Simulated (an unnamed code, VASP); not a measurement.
## SnO2 (Cassiterite): VASP beside the unnamed code

Aim: how closely do two programs agree when they are given the same cell, functional and k mesh?

Calculated with the unnamed code; plane waves, with VASP 6.6.1 beside it; single point at r2SCAN.

## (1) The starting structure

The cell holds 72 atoms: 48 O and 24 Sn. Its edges and angles: a = 9.476 Å, b = 9.476 Å, c = 9.559 Å, α = 90.0°, β = 90.0°, γ = 90.0°. It derives from SnO2 (Cassiterite), repeated 2×2×3. Nearest the centre at fractional (0.153, 0.153, 0.000): O1 at 0.00 Å, Sn2 at 2.05 Å, Sn16 at 2.06 Å, Sn14 at 2.06 Å, O49 at 2.60 Å, O63 at 2.90 Å, O42 at 2.90 Å, O39 at 2.90 Å.

## (2) VASP: single point, r2SCAN

With cell and atoms fixed, the geometry can't cause a difference; cores, projectors, grids and the points listed under the comparison can.

Lines of VASP's logs that name or quote its potential files are left out.

The input, INCAR:

```
SYSTEM = SnO2
PREC = Accurate
ENCUT = 400
EDIFF = 1E-05
NELM = 100
ISMEAR = 0
SIGMA = 0.05
LREAL = Auto
ALGO = Normal
METAGGA = R2SCAN
LASPH = .TRUE.
LWAVE = .FALSE.
LCHARG = .FALSE.
NCORE = 8
ICORELEVEL = 1
```

The input, POSCAR:

```
SnO2
1.0
    9.4760000000      0.0000000000      0.0000000000
    0.0000000000      9.4760000000      0.0000000000
    0.0000000000      0.0000000000      9.5595000000
O Sn O
1 24 47
Direct
    0.1529580758      0.1529580758      0.0000000000
    0.0000000000      0.0000000000      0.0000000000
    0.0000000000      0.0000000000      0.3333333333
    0.0000000000      0.0000000000      0.6666666667
    0.0000000000      0.5000000000      0.0000000000
    0.0000000000      0.5000000000      0.3333333333
    0.0000000000      0.5000000000      0.6666666667
    0.5000000000      0.0000000000      0.0000000000
    0.5000000000      0.0000000000      0.3333333333
    0.5000000000      0.0000000000      0.6666666667
    0.5000000000      0.5000000000      0.0000000000
    0.5000000000      0.5000000000      0.3333333333
    0.5000000000      0.5000000000      0.6666666667
    0.2500000000      0.2500000000      0.1666666667
    0.2500000000      0.2500000000      0.5000000000
    0.2500000000      0.2500000000      0.8333333333
    0.2500000000      0.7500000000      0.1666666667
    0.2500000000      0.7500000000      0.5000000000
    0.2500000000      0.7500000000      0.8333333333
    0.7500000000      0.2500000000      0.1666666667
    0.7500000000      0.2500000000      0.5000000000
    0.7500000000      0.2500000000      0.8333333333
    0.7500000000      0.7500000000      0.1666666667
    0.7500000000      0.7500000000      0.5000000000
    0.7500000000      0.7500000000      0.8333333333
    0.1529580758      0.1529580758      0.3333333333
    0.1529580758      0.1529580758      0.6666666667
    0.1529580758      0.6529580758      0.0000000000
    0.1529580758      0.6529580758      0.3333333333
    0.1529580758      0.6529580758      0.6666666667
    0.6529580758      0.1529580758      0.0000000000
    0.6529580758      0.1529580758      0.3333333333
    0.6529580758      0.1529580758      0.6666666667
    0.6529580758      0.6529580758      0.0000000000
    0.6529580758      0.6529580758      0.3333333333
    0.6529580758      0.6529580758      0.6666666667
    0.0970419242      0.4029580758      0.1666666667
    0.0970419242      0.4029580758      0.5000000000
    0.0970419242      0.4029580758      0.8333333333
    0.0970419242      0.9029580758      0.1666666667
    0.0970419242      0.9029580758      0.5000000000
    0.0970419242      0.9029580758      0.8333333333
    0.5970419242      0.4029580758      0.1666666667
    0.5970419242      0.4029580758      0.5000000000
    0.5970419242      0.4029580758      0.8333333333
    0.5970419242      0.9029580758      0.1666666667
    0.5970419242      0.9029580758      0.5000000000
    0.5970419242      0.9029580758      0.8333333333
    0.3470419242      0.3470419242      0.0000000000
    0.3470419242      0.3470419242      0.3333333333
    0.3470419242      0.3470419242      0.6666666667
    0.3470419242      0.8470419242      0.0000000000
    0.3470419242      0.8470419242      0.3333333333
    0.3470419242      0.8470419242      0.6666666667
    0.8470419242      0.3470419242      0.0000000000
    0.8470419242      0.3470419242      0.3333333333
    0.8470419242      0.3470419242      0.6666666667
    0.8470419242      0.8470419242      0.0000000000
    0.8470419242      0.8470419242      0.3333333333
    0.8470419242      0.8470419242      0.6666666667
    0.4029580758      0.0970419242      0.1666666667
    0.4029580758      0.0970419242      0.5000000000
    0.4029580758      0.0970419242      0.8333333333
    0.4029580758      0.5970419242      0.1666666667
    0.4029580758      0.5970419242      0.5000000000
    0.4029580758      0.5970419242      0.8333333333
    0.9029580758      0.0970419242      0.1666666667
    0.9029580758      0.0970419242      0.5000000000
    0.9029580758      0.0970419242      0.8333333333
    0.9029580758      0.5970419242      0.1666666667
    0.9029580758      0.5970419242      0.5000000000
    0.9029580758      0.5970419242      0.8333333333
```

The input, KPOINTS:

```
Automatic mesh
0
Gamma
2 2 2
0 0 0
```

Potentials, in the order of the species: O, Sn_d and O (PBE family, release 64).

On the command line:

```bash
mpirun -np 8 vasp_std
```

Numbers of over 12 decimals in the logs are rounded to 6 here.

Output:

```text
[banner, memory and clock lines left out]
running    8 mpi-ranks, on    1 nodes
[...]
|                                                                             |
|           W    W    AA    RRRRR   N    N  II  N    N   GGGG   !!!           |
|           W    W   A  A   R    R  NN   N  II  NN   N  G    G  !!!           |
|           W    W  A    A  R    R  N N  N  II  N N  N  G       !!!           |
|           W WW W  AAAAAA  RRRRR   N  N N  II  N  N N  G  GGG   !            |
|           WW  WW  A    A  R   R   N   NN  II  N   NN  G    G                |
|           W    W  A    A  R    R  N    N  II  N    N   GGGG   !!!           |
|                                                                             |
|     For optimal performance we recommend to set                             |
|       NCORE = 2 up to number-of-cores-per-socket                            |
|     NCORE specifies how many cores store one orbital (NPAR=cpu/NCORE).      |
|     This setting can greatly improve the performance of VASP for DFT.       |
[...]
|               ----> ADVICE to this user running VASP <----                  |
|                                                                             |
|     You enforced a specific xc type in the INCAR file but a different       |
|     [... a line on the potential file left out ...]
|     I HOPE YOU KNOW WHAT YOU ARE DOING!                                     |
|                                                                             |

 LDA part: xc-table for (None), standard interpolation
 POSCAR, INCAR and KPOINTS ok, starting setup
[...]
entering main loop
       N       E                     dE             d eps       ncg     rms          rms(c)
DAV:   1     0.116174844336E+05    0.11617E+05   -0.20498E+05  4488   0.234E+03
DAV:   2     0.172116983441E+04   -0.98963E+04   -0.94553E+04  4488   0.715E+02
DAV:   3    -0.930868218253E+03   -0.26520E+04   -0.25219E+04  4796   0.311E+02
DAV:   4    -0.122772064520E+04   -0.29685E+03   -0.29003E+03  5304   0.113E+02
[...]
DAV:  14    -0.101645943491E+04   -0.21239E-04   -0.49546E-04  5664   0.534E-02    0.204E-02
DAV:  15    -0.101645945233E+04   -0.17419E-04   -0.31487E-05  3552   0.179E-02    0.180E-02
DAV:  16    -0.101645945181E+04    0.52077E-06   -0.44358E-06  2544   0.790E-03
   1 F= -.10164595E+04 E0= -.10164595E+04  d E =-.213097E-10
```

From OUTCAR (step 2):

```text
  Total       -8.4991561     -8.4991561      0.4385796      0.0001326      0.0000000      0.0000000
  in kB      -15.8635764    -15.8635764      0.8186038      0.0002474      0.0000000      0.0000000
  external PRESSURE =     -10.3028497 kB  Pullay stress =       0.0000000 kB

 POSITION                                       TOTAL-FORCE (eV/Angst)
 -----------------------------------------------------------------------------------
      1.44943      1.44943      0.00000        -0.062093     -0.062093     -0.000000
      0.00000      0.00000      0.00000        -0.000008     -0.000008     -0.000000
      0.00000      0.00000      3.18650        -0.000014     -0.000014     -0.001586
      0.00000      0.00000      6.37300        -0.000014     -0.000014      0.001586
      0.00000      4.73800      0.00000        -0.000000     -0.000025     -0.000000
      0.00000      4.73800      3.18650        -0.000006     -0.000013     -0.001518
      0.00000      4.73800      6.37300        -0.000006     -0.000013      0.001518
      4.73800      0.00000      0.00000        -0.000025     -0.000000     -0.000000
      4.73800      0.00000      3.18650        -0.000013     -0.000006     -0.001518
      4.73800      0.00000      6.37300        -0.000013     -0.000006      0.001518
      4.73800      4.73800      0.00000        -0.000055     -0.000055     -0.000000
      4.73800      4.73800      3.18650        -0.000013     -0.000013     -0.001550
      4.73800      4.73800      6.37300        -0.000013     -0.000013      0.001550
      2.36900      2.36900      1.59325         0.000006      0.000006      0.001507
[...]
-----------------------------------------------------------------------------------
    total drift:                                0.000044      0.000044      0.000000

  FREE ENERGIE OF THE ION-ELECTRON SYSTEM (eV)
  ---------------------------------------------------
  free  energy   TOTEN  =     -1016.4594518123 eV

  energy  without entropy=    -1016.4594518123  energy(sigma->0) =    -1016.45945181

[... 1 further part left out ...]
```

The run ends at a pressure of -1.03 GPa, with forces up to 0.089 eV/Å.

[end of part 1 of 2]

[Lines on the potential files, build, host, timing and source positions are cut from VASP's logs without a mark.]

[Logs are printed without paths, hosts, clocks, repeated set-up lines and the standing remarks that a program may print on its own settings, such as how far it seeks lower states.]

[Hosts, paths, dates, database ids (printed as entryN), source tags and the programs' standing remarks are cut or masked in the printed files.]
